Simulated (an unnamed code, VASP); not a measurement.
## SiO2 in two plane-wave programs

Aim: how closely do two programs agree when they are given the same cell, functional and k mesh? The structure shown is the end of the unnamed-code relaxation below.

Main program and level: unnamed code; plane waves, with VASP 6.6.1 beside it; PBEsol.

**1. The starting structure**

It takes space group P4_2/mnm (No. 136, tetragonal). Conventional cell: a = 4.069 Å, b = 4.069 Å, c = 2.725 Å, α = 90.00°, β = 90.00°, γ = 90.00°. Si has 6 O at 1.75 to 1.77 Å nearest. Nearest to O lie 3 Si at 1.75 to 1.77 Å. Farther neighbours and most contacts between anions are not listed.

Coordinates:

```cif
data_structure
_symmetry_space_group_name_H-M 'P 1'
_symmetry_Int_Tables_number 1
_cell_length_a 4.0687
_cell_length_b 4.0687
_cell_length_c 2.7248
_cell_angle_alpha 90.000
_cell_angle_beta 90.000
_cell_angle_gamma 90.000
_cell_volume 45.11
loop_
_atom_site_label
_atom_site_type_symbol
_atom_site_fract_x
_atom_site_fract_y
_atom_site_fract_z
_atom_site_occupancy
Si1 Si 0.00000 0.00000 0.00000 1
Si2 Si 0.50000 0.50000 0.50000 1
O3 O 0.30384 0.30384 0.00000 1
O4 O 0.19616 0.80384 0.50000 1
O5 O 0.69616 0.69616 0.00000 1
O6 O 0.80384 0.19616 0.50000 1
```

**2. The unnamed code: relaxation, PBEsol**

The unnamed code runs on its PAW soft_1 files.

This run makes the geometry at which the two programs are then compared.

input.yaml reads:

```yaml
crystal:
  lattice:
    - [4.06870768, 0.0, 0.0]
    - [0.0, 4.06870768, 0.0]
    - [0.0, 0.0, 2.726294602]
  atoms:
    - { symbol: Si, position: [0.0, 0.0, 0.0] }
    - { symbol: Si, position: [0.5, 0.5, 0.5] }
    - { symbol: O, position: [0.3060585, 0.3060585, 0.0] }
    - { symbol: O, position: [0.1939415, 0.8060585, 0.5] }
    - { symbol: O, position: [0.6939415, 0.6939415, 0.0] }
    - { symbol: O, position: [0.8060585, 0.1939415, 0.5] }
kpoints:
  mp_grid: { grid: [7, 7, 10] }
scf:
  occupations: { method: fermi_dirac, width: 0.02 }
hamiltonian:
  xc: pbesol
  pseudopotentials: { kind: paw, paw: { folder: soft_1 }, xc_functional: pbe }
basis:
  ecutwfc: 600
output:
  forces: true
  stress: true
relax:
  f_tol: 0.005
  max_steps: 70
  cell: { stress_tol: 0.02, p_target: 0, fix: [a, b, alpha, beta, gamma] }
```

On the command line:

```bash
$ dft run input.yaml --threads 4 --pin off --max-ram 10240MiB --backend cpu --events-out ev --progress --plain --runs-dir out
```

Numbers of over 12 decimals in the logs are rounded to 6 here.

The program printed:

```text
Engine: dft, x86_64-unknown-linux-gnu
Pseudopotentials: kind: paw
Pseudopotential: Si, paw, valence charge 4, recommended cutoff 420 eV (normal), soft_1/Si.paw
Pseudopotential: O, paw, valence charge 6, recommended cutoff 420 eV (normal), soft_1/O.paw
Functional definition: PBEsol
  exchange = pbesol_x
  correlation = pbesol_c
Crystal: 6 atoms, lattice volume = 45.132 Å³
Basis set: ecut = 600 eV, 1511 PW (Γ), exchange–correlation on 72×72×48 points (8 copies of the dense FFT grid, shifted against one another)
Bands: 22, of which v1, the nominal top of the filled ones, is band 16 counted from 1 (15 counted from 0)
Symmetry: 16 space group operations
Space group: P42/mnm (ITA 136), of the structure as read, at distance tolerance 3.6e-5 Å
k-points: 60 of 490
Non-local potential: Si, projectors of the file, l = 0: 2, l = 1: 2, l = 2: 1
Non-local potential: O, projectors of the file, l = 0: 2, l = 1: 2, l = 2: 1
PAW form: soft (Blöchl's): semilocal exchange-correlation on the pseudo side does not see the compensation charge
PAW frozen core: Si, regenerated for the run's functional, and the local potential with it (the file was generated under x = pbe(κ = 0.804, μ = 0.219515), c = pbe(β = 0.066725))
PAW frozen core: O, regenerated for the run's functional, and the local potential with it (the file was generated under x = pbe(κ = 0.804, μ = 0.219515), c = pbe(β = 0.066725))
PAW one-centre angular grid: Si, 110 points (default); XC on 64 Gauss nodes
PAW one-centre angular grid: O, 110 points (default); XC on 64 Gauss nodes
Initial density: superposition of atomic densities (chi_scale 0.1, normalization cell, long waves kept (reshape's long-wave potential 0.00 eV rms))
Initial wavefunctions: pseudopotential atomic-orbital guess
Functional: x = pbesol(κ = 0.804, μ = 0.123457), c = pbesol(β = 0.046)
SCF iter   1: F=—  HF=-3494.723406 eV  |F-HF|=—  |Δ(HF+E_count)|=         —  Δρ=1.43e-1  dr2=7.30e0  ethr=3.10e-3  ⟨swp⟩=6.2  Hψ=7297  notcnv=0
preconditioner: auto → none  [insulator: Δε(μ)=7.006 eV  Ē_g=19.854 eV  σ=0.020 eV  W_gap=1.00  n_scr=10 (ndim 8)  ℏωp=31.3 eV  f_vac=0.000  D(μ)=0.00/eV (n_scr^D=0)  ε∞_Penn≈3.5]
SCF iter   2: F=—  HF=-3492.806637 eV  |F-HF|=—  |Δ(HF+E_count)|=    1.92e0  Δρ=6.27e-2  dr2=6.24e-1  ethr=3.10e-3  ⟨swp⟩=3.0  Hψ=3272  notcnv=0  defer=101
SCF iter   3: F=—  HF=-3492.678617 eV  |F-HF|=—  |Δ(HF+E_count)|=   1.28e-1  Δρ=2.30e-2  dr2=8.45e-2  ethr=1.95e-3  ⟨swp⟩=2.3  Hψ=2399  notcnv=0  defer=102
SCF iter   4: F=—  HF=-3492.694311 eV  |F-HF|=—  |Δ(HF+E_count)|=   1.57e-2  Δρ=1.95e-3  dr2=6.70e-4  ethr=2.64e-4  ⟨swp⟩=2.0  Hψ=1651  notcnv=0  defer=103
SCF iter   5: F=—  HF=-3492.694702 eV  |F-HF|=—  |Δ(HF+E_count)|=   3.91e-4  Δρ=2.12e-4  dr2=6.79e-6  ethr=2.10e-6  ⟨swp⟩=2.1  Hψ=2139  notcnv=0  defer=103
SCF iter   6: F=—  HF=-3492.694684 eV  |F-HF|=—  |Δ(HF+E_count)|=   1.77e-5  Δρ=2.74e-5  dr2=1.66e-7  ethr=2.12e-8  ⟨swp⟩=2.0  Hψ=2209  notcnv=0  defer=103
SCF iter   7: F=-3492.694684 eV  HF=-3492.694684 eV  |F-HF|=3.64e-11  |Δ(HF+E_count)|=   3.88e-8  Δρ=2.53e-6  dr2=1.38e-9  ethr=3.13e-10  ⟨swp⟩=4.2  Hψ=4450  notcnv=0
SCF 1 converged in 7 iterations: F = -3492.694684 eV  dr2 = 1.38e-9
  greatest PAW one-centre occupation: 0.859 electrons in one spin orbital (limit 2), on the O atom at site 4 (counted from 0), in its partial waves of l = 0
relax step   1: F+E_penalty+E_count = -3492.69468423 eV  Δ(F+E_penalty+E_count) = +0.000e0 eV  max|allowed force component| = 3.451e-1 eV/Å  Δτ_max = 0.0000 Å  P = +13.063 GPa  Ω = 45.132 Å³  fix = [a, b, alpha, beta, gamma]  reactions: a +19.678, b +19.678 GPa  (7 SCF iters, dr2 threshold 1.00e-7 eV, accepted)
[...]
relax step   2: F+E_penalty+E_count = -3492.70249129 eV  Δ(F+E_penalty+E_count) = -7.807e-3 eV  max|allowed force component| = 2.083e-1 eV/Å  Δτ_max = 0.0051 Å  P = +13.443 GPa  Ω = 45.050 Å³  energy of the carried Pulay correction = +1.809e-5 eV  fix = [a, b, alpha, beta, gamma]  reactions: a +19.650, b +19.650 GPa  (4 SCF iters, dr2 threshold 6.00e-7 eV, accepted)
[...]
relax step   3: F+E_penalty+E_count = -3492.70723305 eV  Δ(F+E_penalty+E_count) = -4.742e-3 eV  max|allowed force component| = 3.287e-3 eV/Å  Δτ_max = 0.0077 Å  P = +12.468 GPa  Ω = 45.108 Å³  energy of the carried Pulay correction = +5.369e-6 eV  fix = [a, b, alpha, beta, gamma]  reactions: a +18.705, b +18.705 GPa  (5 SCF iters, dr2 threshold 6.00e-7 eV, accepted)
[...]
relax step   4: F+E_penalty+E_count = -3492.70722742 eV  Δ(F+E_penalty+E_count) = +5.623e-6 eV  max|allowed force component| = 3.295e-3 eV/Å  Δτ_max = 0.0000 Å  P = +12.467 GPa  Ω = 45.108 Å³  fix = [a, b, alpha, beta, gamma]  reactions: a +18.704, b +18.704 GPa  stress off target by 6.09e-3 GPa on what of the cell is left free  SCF on the basis re-selected at this cell (its energy is not comparable with the rows above)  (4 SCF iters)
basis re-selected at this cell: Δ(F+E_penalty+E_count) = +5.623e-6 eV, ΔP = -0.000 GPa vs the last step (what re-selecting the basis moved, of the pressure what is left beyond the Pulay correction that the steps carried, after the strain that the cell walked since its last selection, with what the two solves' SCF thresholds leave and, on support functions, any second-order correction that the steps lacked; it is no m [...]
SCF converged after 4 iterations
Free energy (F): -3492.707227 eV
Harris-Foulkes:  -3492.707227 eV  (|F-HF|=5.46e-12)
Internal energy: -3492.707227 eV  (E = F + TS)
E sigma→0 (E₀):  -3492.707227 eV
Fermi energy:    13.992858 eV
--- Per-component energies (eV) ---
  E_band       = 76.523020
  E_kinetic    = 789.211285
  E_local      = -1168.291950  (includes V_loc(G=0)·N_el)
  E_nonlocal   = 252.962841
  E_hartree    = 427.383709
  E_xc         = -402.171160
  E_vxc        = -469.124429  (∫ρ·V_xc dr)
  E_paw        = -1628.441741  (= ΣΔE_a)
  E_vpaw       = -183.003078  (= ΣTr[D̂ρ^β])
  E_aug_tail   = 0.000827  (compensation charges beyond the density's cutoff)
  E_ewald      = -1763.565311
  E_core_change = 0.204273  (= ΣΔE_core)
  E_smearing   = -0.000000  (= −TS)
  E_closure    = -0.000000  (closes the sum)
  Σ components = -3492.707227   (vs F -3492.707227, Δ=0.00e0)
--- Forces (eV/Å), atoms counted from 1 ---
  atom   1  Si     0.00000000     0.00000000     0.00000000
  atom   2  Si     0.00000000    -0.00000000     0.00000000
  atom   3  O     -0.00329489    -0.00329489     0.00000000
  atom   4  O      0.00329489    -0.00329489     0.00000000
  atom   5  O      0.00329489     0.00329489     0.00000000
  atom   6  O     -0.00329489     0.00329489     0.00000000
  max |Σ_I F_I| component: 3.47e-18 eV/Å
--- Stress (GPa, compression-positive) ---
       18.703974       0.000000       0.000000
        0.000000      18.703974       0.000000
        0.000000       0.000000      -0.006093
  P = ⅓ Tr σ = 12.4673 GPa (124.673 kbar)
--- Relaxed structure (3 steps of the walk, 3 accepted, 1 SCFs on fresh bases) ---
  F+E_penalty+E_count = -3492.70722742 eV   max|allowed force component| = 3.295e-3 eV/Å   (the final SCF, on the basis selected at the relaxed cell)
  cell:  # Å, volume = 45.1078 Å³
    - [4.06870768, 0.0, 0.0]
    - [0.0, 4.06870768, 0.0]
    - [0.0, 0.0, 2.724823]
  atoms:
    - { symbol: Si, position: [-1.4211912089465608e-19, 1.0658934067099209e-19, 0.0] }
    - { symbol: Si, position: [0.5, 0.5, 0.500000] }
    - { symbol: O, position: [0.303837, 0.303837, 0.0] }
    - { symbol: O, position: [0.196163, 0.803837, 0.500000] }
    - { symbol: O, position: [0.696163, 0.696163, 0.0] }
    - { symbol: O, position: [0.803837, 0.196163, 0.500000] }
```

Together with a second run for the bands (not shown), it took 5.3 s on 4 threads of Intel Xeon at 2.60GHz (Ice Lake), shared host.

In the SCF lines HF is the Harris–Foulkes energy and dr2 the Hartree energy of the density residual, in eV; the loop may stop once dr2 is under the threshold and the program's other checks hold. Hψ counts applications of the Hamiltonian.

**3. VASP: single point, PBEsol, pair 1**

The same cell, functional, mesh and smearing now go to VASP, with its own data sets.

Lines of VASP's logs that name or quote its potential files are left out.

INCAR reads:

```
SYSTEM = SiO2
PREC = Accurate
ENCUT = 600
EDIFF = 1E-06
NELM = 120
ISMEAR = -1
SIGMA = 0.02
LREAL = .FALSE.
ALGO = Normal
GGA = PS
NBANDS = 22
LORBIT = 11
LWAVE = .FALSE.
LCHARG = .FALSE.
ISIF = 2
LASPH = .TRUE.
GGA_COMPAT = .FALSE.
EFERMI = MIDGAP
KPAR = 2
```

POSCAR reads:

```
SiO2
1.0
    4.0687076800      0.0000000000      0.0000000000
    0.0000000000      4.0687076800      0.0000000000
    0.0000000000      0.0000000000      2.7248232056
Si O
2 4
Direct
    0.0000000000      0.0000000000      0.0000000000
    0.5000000000      0.5000000000      0.5000000000
    0.3038370370      0.3038370370      0.0000000000
    0.1961629630      0.8038370370      0.5000000000
    0.6961629630      0.6961629630      0.0000000000
    0.8038370370      0.1961629630      0.5000000000
```

KPOINTS reads:

```
Automatic mesh
0
Gamma
7 7 10
0 0 0
```

The projector-augmented-wave data sets are Si and O (PBE family, release 64).

On the command line:

```bash
$ mpirun -np 2 vasp_std
```

The program printed:

```text
[banner, memory and clock lines left out]
running    2 mpi-ranks, on    1 nodes
 distrk:  each k-point on    1 cores,    2 groups
 distr:  one band on    1 cores,    1 groups

 POSCAR found type information on POSCAR SiO
 POSCAR found :  2 types and       6 ions
|                                                                             |
|               ----> ADVICE to this user running VASP <----                  |
|                                                                             |
|     You enforced a specific xc type in the INCAR file but a different       |
|     [... a line on the potential file left out ...]
|     I HOPE YOU KNOW WHAT YOU ARE DOING!                                     |
|                                                                             |

 LDA part: xc-table for (Slater+PW92), standard interpolation
 POSCAR, INCAR and KPOINTS ok, starting setup
 FFT: planning ... GRIDC
 FFT: planning ... GRID_SOFT
 FFT: planning ... GRID
 WAVECAR not read
 entering main loop
       N       E                     dE             d eps       ncg     rms          rms(c)
DAV:   1     0.157919565247E+03    0.15792E+03   -0.19554E+04  2672   0.158E+03
DAV:   2    -0.461166742286E+02   -0.20404E+03   -0.19552E+03  3430   0.321E+02
DAV:   3    -0.531235553307E+02   -0.70069E+01   -0.69813E+01  3348   0.591E+01
DAV:   4    -0.531698949505E+02   -0.46340E-01   -0.46322E-01  3258   0.555E+00
DAV:   5    -0.531703140675E+02   -0.41912E-03   -0.41909E-03  3294   0.503E-01    0.176E+01
DAV:   6    -0.488832551462E+02    0.42871E+01   -0.14561E+01  3144   0.261E+01    0.841E+00
DAV:   7    -0.488483334205E+02    0.34922E-01   -0.55363E-01  3164   0.481E+00    0.307E+00
DAV:   8    -0.488386026111E+02    0.97308E-02   -0.19906E-02  3180   0.136E+00    0.101E+00
DAV:   9    -0.488384781017E+02    0.12451E-03   -0.48238E-03  3234   0.659E-01    0.261E-01
DAV:  10    -0.488385678891E+02   -0.89787E-04   -0.19349E-04  3180   0.114E-01    0.336E-02
DAV:  11    -0.488385583531E+02    0.95361E-05   -0.50465E-05  3240   0.522E-02    0.399E-03
DAV:  12    -0.488385583571E+02   -0.40518E-08   -0.13461E-06  2396   0.964E-03
   1 F= -.48838558E+02 E0= -.48838558E+02  d E =0.000000E+00
```

From OUTCAR (step 3):

```text
ion  position               nearest neighbor table
   1  0.000  0.000  0.000-   3 1.75   5 1.75   4 1.77   6 1.77   4 1.77   6 1.77
   2  0.500  0.500  0.500-   4 1.75   6 1.75   5 1.77   3 1.77   3 1.77   5 1.77
   3  0.304  0.304  0.000-   1 1.75   2 1.77   2 1.77
   4  0.196  0.804  0.500-   2 1.75   1 1.77   1 1.77
   5  0.696  0.696  0.000-   1 1.75   2 1.77   2 1.77
   6  0.804  0.196  0.500-   2 1.75   1 1.77   1 1.77

  LATTYP: Found a simple tetragonal cell.
 ALAT       =     4.0687076800
 C/A-ratio  =     0.6697023772

 Subroutine GETGRP returns: Found 16 space group operations
 (whereof  8 operations were pure point group operations)

The static configuration has the point symmetry D_2h.
 The point group associated with its full space group is D_4h.

 Found     60 irreducible k-points:

   k-points           NKPTS =     60   k-points in BZ     NKDIM =     60   number of bands    NBANDS=     22

   dimension x,y,z NGX =    36 NGY =   36 NGZ =   24
   dimension x,y,z NGXF=    72 NGYF=   72 NGZF=   48

   ENCUT  =  600.0 eV  44.10 Ry    6.64 a.u.   8.13  8.13  5.44*2*pi/ulx,y,z

   NELECT =      32.0000    total number of electrons

 k-points in reciprocal lattice and weights: Automatic mesh
   0.00000000  0.00000000  0.00000000       0.002
   0.14285714  0.00000000  0.00000000       0.008
   0.28571429  0.00000000  0.00000000       0.008
   0.42857143  0.00000000  0.00000000       0.008
   0.14285714  0.14285714  0.00000000       0.008
   0.28571429  0.14285714  0.00000000       0.016
   0.42857143  0.14285714  0.00000000       0.016
   0.28571429  0.28571429  0.00000000       0.008
   0.42857143  0.28571429  0.00000000       0.016
[...]
0.42857143  0.28571429  0.50000000       0.016
   0.42857143  0.42857143  0.50000000       0.008

 average (electrostatic) potential at core
       1 -80.3273       2 -80.3273       3 -66.2570       4 -66.2570       5 -66.2570
       6 -66.2570

 E-fermi :  11.6237

 k-point     1 :       0.0000    0.0000    0.0000
  band No.  band energies     occupation
    ...
     12       5.2329      2.00000
     13       6.0595      2.00000
     14       7.8101      2.00000
     15       7.8101      2.00000
     16       8.6746      2.00000
     17      14.5728      0.00000
     18      14.6803      0.00000
     19      16.5751      0.00000
     20      16.5751      0.00000
     21      19.5747      0.00000
    ...

 k-point     2 :       0.1429    0.0000    0.0000
  band No.  band energies     occupation
    ...
     12       5.2901      2.00000
     13       6.0913      2.00000
     14       7.3609      2.00000
     15       7.7754      2.00000
     16       8.5032      2.00000
     17      14.8969      0.00000
     18      14.8978      0.00000
     19      16.6646      0.00000
     20      16.6705      0.00000
     21      19.7544      0.00000
    ...

 k-point     3 :       0.2857    0.0000    0.0000
  band No.  band energies     occupation
    ...
     12       5.4494      2.00000
     13       6.0594      2.00000
     14       6.2826      2.00000
     15       7.6876      2.00000
     16       8.0842      2.00000
     17      15.4883      0.00000
     18      15.6061      0.00000
     19      16.9096      0.00000
     20      17.0034      0.00000
     21      20.2771      0.00000
    ...

  Total        5.3456103      5.3456103      0.2259092      0.0000000      0.0000000      0.0000000
  in kB      189.8700975    189.8700975      8.0240429      0.0000000      0.0000000      0.0000000
  external PRESSURE =     129.2547460 kB  Pullay stress =       0.0000000 kB

  energy-cutoff  :      600.00
  volume of cell :       45.11
      direct lattice vectors                 reciprocal lattice vectors
     4.068707680  0.000000000  0.000000000     0.245778286  0.000000000  0.000000000
     0.000000000  4.068707680  0.000000000     0.000000000  0.245778286  0.000000000
     0.000000000  0.000000000  2.724823206     0.000000000  0.000000000  0.366996287

 POSITION                                       TOTAL-FORCE (eV/Angst)
 -----------------------------------------------------------------------------------
      0.00000      0.00000      0.00000         0.000000     -0.000000      0.000000
      2.03435      2.03435      1.36241         0.000000     -0.000000      0.000000
      1.23622      1.23622      0.00000        -0.009688     -0.009688     -0.000000
      0.79813      3.27058      1.36241         0.009688     -0.009688     -0.000000
      2.83248      2.83248      0.00000         0.009688      0.009688      0.000000
      3.27058      0.79813      1.36241        -0.009688      0.009688      0.000000
 -----------------------------------------------------------------------------------
    total drift:                                0.000000     -0.000000      0.000000

  FREE ENERGIE OF THE ION-ELECTRON SYSTEM (eV)
  ---------------------------------------------------
  free  energy   TOTEN  =       -48.8385583571 eV

  energy  without entropy=      -48.8385583571  energy(sigma->0) =      -48.83855836

 total charge
# of ion       s       p       d       tot
------------------------------------------
    1        0.595   0.904   0.000   1.498
    2        0.595   0.904   0.000   1.498
    3        1.544   3.699   0.000   5.242
    4        1.544   3.699   0.000   5.242
    5        1.544   3.699   0.000   5.242
    6        1.544   3.699   0.000   5.242
--------------------------------------------------
tot          7.364  16.601   0.000  23.965

[... 3 further parts left out ...]
```

The run ends at a pressure of 12.93 GPa, with forces up to 0.014 eV/Å.

**4. Comparison**

Known differences besides the potentials themselves: the unnamed code makes its cores anew for this functional, VASP keeps those of its PBE data sets; the unnamed code's pressure holds a Pulay correction, VASP's none. Total energies have different zeros and are not compared.

Compared:

| quantity | unnamed code | VASP | difference |
| --- | --- | --- | --- |
| pressure (GPa) | 12.47 | 12.93 | -0.46 |
| gap on the k mesh (eV) | 5.895 | 5.898 | -0.004 |

The largest component of a force difference here is 6 meV/Å. A gap on the mesh is an upper bound, since the band edges may lie between its points.

**5. The unnamed code: relaxation, PBEsol**

This run makes the geometry at which the two programs are then compared. The cell compared in this pair holds 45.76 Å³, against 45.11 Å³ for the pair before.

The structure compared here is the end of the unnamed-code relaxation.

Edit input.yaml of step 2 so:

```diff
@@ -2,5 +2,5 @@
   lattice:
-    - [4.06870768, 0.0, 0.0]
-    - [0.0, 4.06870768, 0.0]
-    - [0.0, 0.0, 2.726294602]
+    - [4.11065312, 0.0, 0.0]
+    - [0.0, 4.11065312, 0.0]
+    - [0.0, 0.0, 2.710226068]
   atoms:
```

On the command line:

```bash
$ dft run input.yaml --threads 4 --pin off --max-ram 10240MiB --backend cpu --events-out ev --progress --plain --runs-dir out
```

The program printed:

```text
[...]
Crystal: 6 atoms, lattice volume = 45.796 Å³
Basis set: ecut = 600 eV, 1551 PW (Γ), exchange–correlation on 72×72×48 points (8 copies of the dense FFT grid, shifted against one another)
Bands: 22, of which v1, the nominal top of the filled ones, is band 16 counted from 1 (15 counted from 0)
Symmetry: 16 space group operations
[...]
k-points: 60 of 490
[...]
cell:  # Å, volume = 45.7597 Å³
    - [4.11065312, 0, 0]
    - [0, 4.11065312, 0]
    - [0, 0, 2.708080]
  atoms:
    - { symbol: Si, position: [0, 0, 0] }
    - { symbol: Si, position: [0.500000, 0.500000, 0.5] }
    - { symbol: O, position: [0.304395, 0.304395, 0] }
    - { symbol: O, position: [0.195605, 0.804395, 0.5] }
    - { symbol: O, position: [0.695605, 0.695605, 0] }
    - { symbol: O, position: [0.804395, 0.195605, 0.5] }
[key lines of the parts left out:]
SCF converged after 4 iterations
Free energy (F): -3492.795518 eV
Fermi energy:    13.655942 eV
P = ⅓ Tr σ = 7.8528 GPa (78.528 kbar)
```

Together with a second run for the bands (not shown), it took 6.3 s on 4 threads of Intel Xeon at 2.60GHz (Ice Lake), shared host.

[end of part 1 of 2]

[Lines on the potential files, build, host, timing and source positions are cut from VASP's logs without a mark.]

[Logs are printed without paths, hosts, clocks, repeated set-up lines and the standing remarks that a program may print on its own settings, such as how far it seeks lower states.]

[Hosts, paths, dates, database ids (printed as entryN), source tags and the programs' standing remarks are cut or masked in the printed files.]

[VASP runs that did not converge can be left out without a line of their own.]
